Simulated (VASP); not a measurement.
# Bi2Te2O (P4/nmm) in VASP: reference runs, part 2 of 2

VASP 6.6.1. The steps go on from the part before.

**3. Single point, PBE (atoms moved at random, drawn with an rms of 0.05 Å)**

Input file INCAR:

```
ALGO = Normal
EDIFF = 1E-7
ENCUT = 520
GGA = PE
ISIF = 2
ISMEAR = -1
LASPH = T
LCHARG = T
LELF = T
LREAL = F
LVHAR = T
LWAVE = F
NBANDS = 59
NELM = 60
PREC = Accurate
SIGMA = 0.05
```

Input file KPOINTS:

```
k-points
0
Gamma
  6 6 2
```

Input file POSCAR:

```
Bi2Te2O
1.0
    4.2248270000      0.0000000000      0.0000000000
    0.0000000000      4.2248270000      0.0000000000
    0.0000000000      0.0000000000     16.3475700000
Bi Te O
4 4 2
Direct
    0.4982930000     -0.0098600000      0.5734290000
   -0.0103170000      0.4978590000      0.4285110000
   -0.0082790000      0.4893070000      0.8533070000
    0.5011640000      0.0053550000      0.1481570000
   -0.0009220000      0.5033300000      0.6748010000
    0.5027310000      0.0060370000      0.3282270000
    0.4965300000     -0.0007290000      0.9132790000
   -0.0015580000      0.4902220000      0.0939120000
    0.5027490000      0.4986150000      0.4973260000
   -0.0019930000      0.0025150000      0.4975310000
```

Potentials or basis: VASP PAW PBE potentials, release 64 (Bi_d, Te, O).

Launch:

```bash
> cat potpaw_PBE.64/Bi_d/POTCAR potpaw_PBE.64/Te/POTCAR potpaw_PBE.64/O/POTCAR > POTCAR
> mpirun -np 1 vasp_std > vasp.out
```

OUTCAR:

```text
EDIFF = 1E-7
   ENCUT = 520
   GGA = PE
   ISIF = 2
   ISMEAR = -1
   LASPH = T
   LREAL = F
   NELM = 60
   PREC = Accurate

 ion  position               nearest neighbor table
   1  0.498  0.990  0.573-   9 2.42  10 2.45  10 2.45   9 2.48   5 3.38   5 3.38   5 3.45   5 3.45
                             2 3.77   2 3.81   2 3.82   2 3.85
   2  0.990  0.498  0.429-   9 2.34  10 2.38  10 2.41   9 2.44   6 3.35   6 3.40   6 3.42   6 3.46
                             1 3.77   1 3.81   1 3.82   1 3.85
   3  0.992  0.489  0.853-   5 2.92   7 3.10   7 3.13   7 3.16   7 3.19
   4  0.501  0.005  0.148-   6 2.94   8 3.07   8 3.08   8 3.15   8 3.17
   5  0.999  0.503  0.675-   3 2.92   1 3.38   1 3.38   1 3.45   1 3.45
   6  0.503  0.006  0.328-   4 2.94   2 3.35   2 3.40   2 3.42   2 3.46
   7  0.497  0.999  0.913-   3 3.10   3 3.13   3 3.16   3 3.19
   8  0.998  0.490  0.094-   4 3.07   4 3.08   4 3.15   4 3.17
   9  0.503  0.499  0.497-   2 2.34   1 2.42   2 2.44   1 2.48
  10  0.998  0.003  0.498-   2 2.38   2 2.41   1 2.45   1 2.45

  LATTYP: Found a simple tetragonal cell.
 ALAT       =     4.2248270000
 C/A-ratio  =     3.8694057769

  Lattice vectors:

 A1 = (   4.2248270000,   0.0000000000,   0.0000000000)
 A2 = (   0.0000000000,   4.2248270000,   0.0000000000)
 A3 = (   0.0000000000,   0.0000000000,  16.3475700000)

Analysis of symmetry for initial positions (statically):
=====================================================================
 Subroutine PRICEL returns:
 Original cell was already a primitive cell.

 Routine SETGRP: Setting up the symmetry group for a
 simple tetragonal supercell.

 Subroutine GETGRP returns: Found  1 space group operations
 (whereof  1 operations were pure point group operations)
 out of a pool of 16 trial point group operations.

The static configuration has the point symmetry C_1 .
[... 147 lines left out ...]
   IMIX   =      4    mixing-type and parameters
     AMIX     =   0.40;   BMIX     =  1.00
     AMIX_MAG =   1.60;   BMIX_MAG =  1.00
  volume/ion in A,a.u.               =      29.18       196.91
  Fermi-wavevector in a.u.,A,eV,Ry     =   1.130164  2.135701 17.378329  1.277271
  Thomas-Fermi vector in A             =   2.266860
   LORBIT       =      0    0 simple, 1 ext, 2 COOP (PROOUT), +10 PAW based schemes
   GGA     = PE    functional components
   LHFCALC =     F    Hartree Fock is set to
   AEXX    =    0.0000 exact exchange contribution
   IVDW    =     0    specifies the selected vdW correction
   LEPSILON=     F    determine dielectric tensor
   LRPA    =     F    only Hartree local field effects (RPA)
 non-spin polarized calculation
  energy-cutoff  :      520.00
  volume of cell :      291.79
 maximum number of plane-waves:      7904
   NGX = 15   NGY = 15   NGZ = 61

 number of electron      95.9999992 magnetization

 Free energy of the ion-electron system (eV)
  ---------------------------------------------------
  ext. energy  EPLUGINS =         0.00000000
  ---------------------------------------------------
  free energy    TOTEN  =       -42.77256359 eV

  energy without entropy =      -42.77180891  energy(sigma->0) =      -42.77218625

 E-fermi :   5.8352     XC(G=0):  -9.3530

 val. band max:        5.5780837305   @ k =   0.3333   0.0000   0.5000
 cond. band min:       6.0180640686   @ k =   0.0000   0.0000   0.0000
 fundamental gap:      0.4399803382
 Fermi energy:         5.8351637543

 k-point     1 :       0.0000    0.0000    0.0000
  band No.  band energies     occupation
      1     -17.6376      2.00000
      2     -17.6244      2.00000
      3     -17.6002      2.00000
      4     -17.5996      2.00000
      5     -17.5639      2.00000
      6     -17.5333      2.00000
[... 1477 lines left out ...]
     58       9.1917      0.00000
     59       9.4547      0.00000

 [... further k-points ...]
[... 5 lines left out ...]
  --------------------------------------------------------------------------------------
  -------------------------------------------------------------------------------------
  Total        0.2329385      0.1909203     -0.4159987      0.0390601      0.1504629     -0.0880671
  in kB        1.2790304      1.0483144     -2.2841863      0.2144730      0.8261693     -0.4835632
  external PRESSURE =       0.0143862 kB  Pullay stress =       0.0000000 kB

 VOLUME and BASIS-vectors are now :
 -----------------------------------------------------------------------------
  energy-cutoff  :      520.00
  volume of cell :      291.79
      direct lattice vectors                 reciprocal lattice vectors
     4.224827000  0.000000000  0.000000000     0.236696082  0.000000000  0.000000000
     0.000000000  4.224827000  0.000000000     0.000000000  0.236696082  0.000000000
     0.000000000  0.000000000 16.347570000     0.000000000  0.000000000  0.061171171

 POSITION                                       TOTAL-FORCE (eV/Angst)
 -----------------------------------------------------------------------------------
      2.10520      4.18317      9.37417         0.017718      0.047041     -0.344769
      4.18124      2.10337      7.00511         0.037516     -0.030833     -0.402013
      4.18985      2.06724     13.94950         0.043626      0.111143      0.077085
      2.11733      0.02262      2.42201         0.005428     -0.092311      0.310425
      4.22093      2.12648     11.03136        -0.027090     -0.060517      0.116173
      2.12395      0.02551      5.36571        -0.002237     -0.007058     -0.519564
      2.09775      4.22175     14.92989        -0.030197     -0.095137     -0.201761
      4.21824      2.07110      1.53523         0.009721      0.107981      0.019804
      2.12403      2.10656      8.13007        -0.061066      0.098223      0.485650
      4.21641      0.01063      8.13342         0.006581     -0.078532      0.458971
 -----------------------------------------------------------------------------------
    total drift:                               -0.000699     -0.001220      0.000465

  FREE ENERGIE OF THE ION-ELECTRON SYSTEM (eV)
  ---------------------------------------------------
  free  energy   TOTEN  =       -42.7725635891 eV

  energy  without entropy=      -42.7718089132  energy(sigma->0) =      -42.77218625
```

OSZICAR:

```text
N       E                     dE             d eps       ncg     rms          rms(c)
DAV:   1     0.105288716348E+04    0.10529E+04   -0.44521E+04  4800   0.167E+03
DAV:   2     0.118552290882E+03   -0.93433E+03   -0.90035E+03  4904   0.440E+02
DAV:   3    -0.370321642640E+02   -0.15558E+03   -0.14836E+03  5948   0.193E+02
DAV:   4    -0.473099624879E+02   -0.10278E+02   -0.10104E+02  5426   0.494E+01
DAV:   5    -0.478098092588E+02   -0.49985E+00   -0.49834E+00  6595   0.110E+01    0.143E+01
DAV:   6    -0.431815839629E+02    0.46282E+01   -0.22761E+01  7395   0.304E+01    0.875E+00
DAV:   7    -0.427066699887E+02    0.47491E+00   -0.40782E+00  5650   0.991E+00    0.464E+00
DAV:   8    -0.427911144769E+02   -0.84444E-01   -0.18571E+00  5919   0.482E+00    0.196E+00
DAV:   9    -0.427715858410E+02    0.19529E-01   -0.10474E-01  5892   0.172E+00    0.770E-01
DAV:  10    -0.427724192379E+02   -0.83340E-03   -0.32977E-02  5834   0.730E-01    0.390E-01
DAV:  11    -0.427726142017E+02   -0.19496E-03   -0.29412E-03  6148   0.330E-01    0.180E-01
DAV:  12    -0.427725284502E+02    0.85751E-04   -0.86815E-04  5882   0.150E-01    0.621E-02
DAV:  13    -0.427725638547E+02   -0.35404E-04   -0.27836E-04  5239   0.633E-02    0.296E-02
DAV:  14    -0.427725651433E+02   -0.12886E-05   -0.22043E-05  6906   0.243E-02    0.133E-02
DAV:  15    -0.427725639693E+02    0.11740E-05   -0.63834E-06  6023   0.109E-02    0.319E-03
DAV:  16    -0.427725638658E+02    0.10353E-06   -0.64320E-07  5762   0.526E-03    0.242E-03
DAV:  17    -0.427725636111E+02    0.25469E-06   -0.24620E-07  4352   0.263E-03    0.122E-03
DAV:  18    -0.427725635891E+02    0.21999E-07   -0.56997E-08  2850   0.155E-03
   1 F= -.42772564E+02 E0= -.42772186E+02  d E =-.754676E-03
```

It took 13 min on 1 thread of Intel Xeon Platinum 8375C at 2.90GHz (Ice Lake), shared host; peak memory 0.69 GiB.

Results:

- Free energy: -42.7726 eV
- Pressure: 0.0 GPa
- Largest force: 0.520 eV/Å
- Band gap on the k mesh: 0.44 eV, indirect (least direct gap 0.71 eV)

Forces on the atoms (eV/Å):
```
Bi   0.018  0.047 -0.345
Bi   0.038 -0.031 -0.402
Bi   0.044  0.111  0.077
Bi   0.005 -0.092  0.310
Te  -0.027 -0.061  0.116
Te  -0.002 -0.007 -0.520
Te  -0.030 -0.095 -0.202
Te   0.010  0.108  0.020
O   -0.061  0.098  0.486
O    0.007 -0.079  0.459
```

Levels at points of the mesh, in eV from the valence-band top:
| k point | band 44 | band 45 | band 46 | band 47 | band 48 | band 49 | band 50 | band 51 | band 52 | band 53 |
| --- | --- | --- | --- | --- | --- | --- | --- | --- | --- | --- |
| (0.00, 0.00, 0.00) | -0.80 | -0.80 | -0.37 | -0.29 | -0.28 | 0.44 | 1.10 | 2.30 | 3.03 | 3.06 |
| (0.50, 0.00, 0.00) | -0.74 | -0.48 | -0.37 | -0.32 | -0.16 | 0.77 | 0.87 | 1.18 | 1.25 | 2.09 |
| (0.00, 0.50, 0.00) | -0.73 | -0.49 | -0.37 | -0.29 | -0.16 | 0.78 | 0.89 | 1.14 | 1.25 | 2.08 |
| (0.50, 0.50, 0.00) | -1.97 | -1.46 | -1.46 | -1.02 | -1.02 | 1.37 | 1.37 | 2.27 | 2.44 | 2.82 |
| (0.00, 0.00, 0.50) | -0.83 | -0.82 | -0.30 | -0.26 | -0.26 | 0.45 | 1.40 | 1.97 | 2.93 | 2.95 |
| (0.50, 0.00, 0.50) | -0.74 | -0.41 | -0.36 | -0.28 | -0.15 | 0.77 | 0.87 | 1.18 | 1.25 | 2.12 |
| (0.00, 0.50, 0.50) | -0.73 | -0.41 | -0.37 | -0.25 | -0.16 | 0.77 | 0.90 | 1.15 | 1.25 | 2.10 |
| (0.50, 0.50, 0.50) | -1.97 | -1.51 | -1.50 | -0.98 | -0.97 | 1.70 | 1.73 | 2.01 | 2.03 | 2.28 |

Caveat: spin-orbit coupling is left out, which as a rule narrows the gap of such compounds by several tenths of an eV.
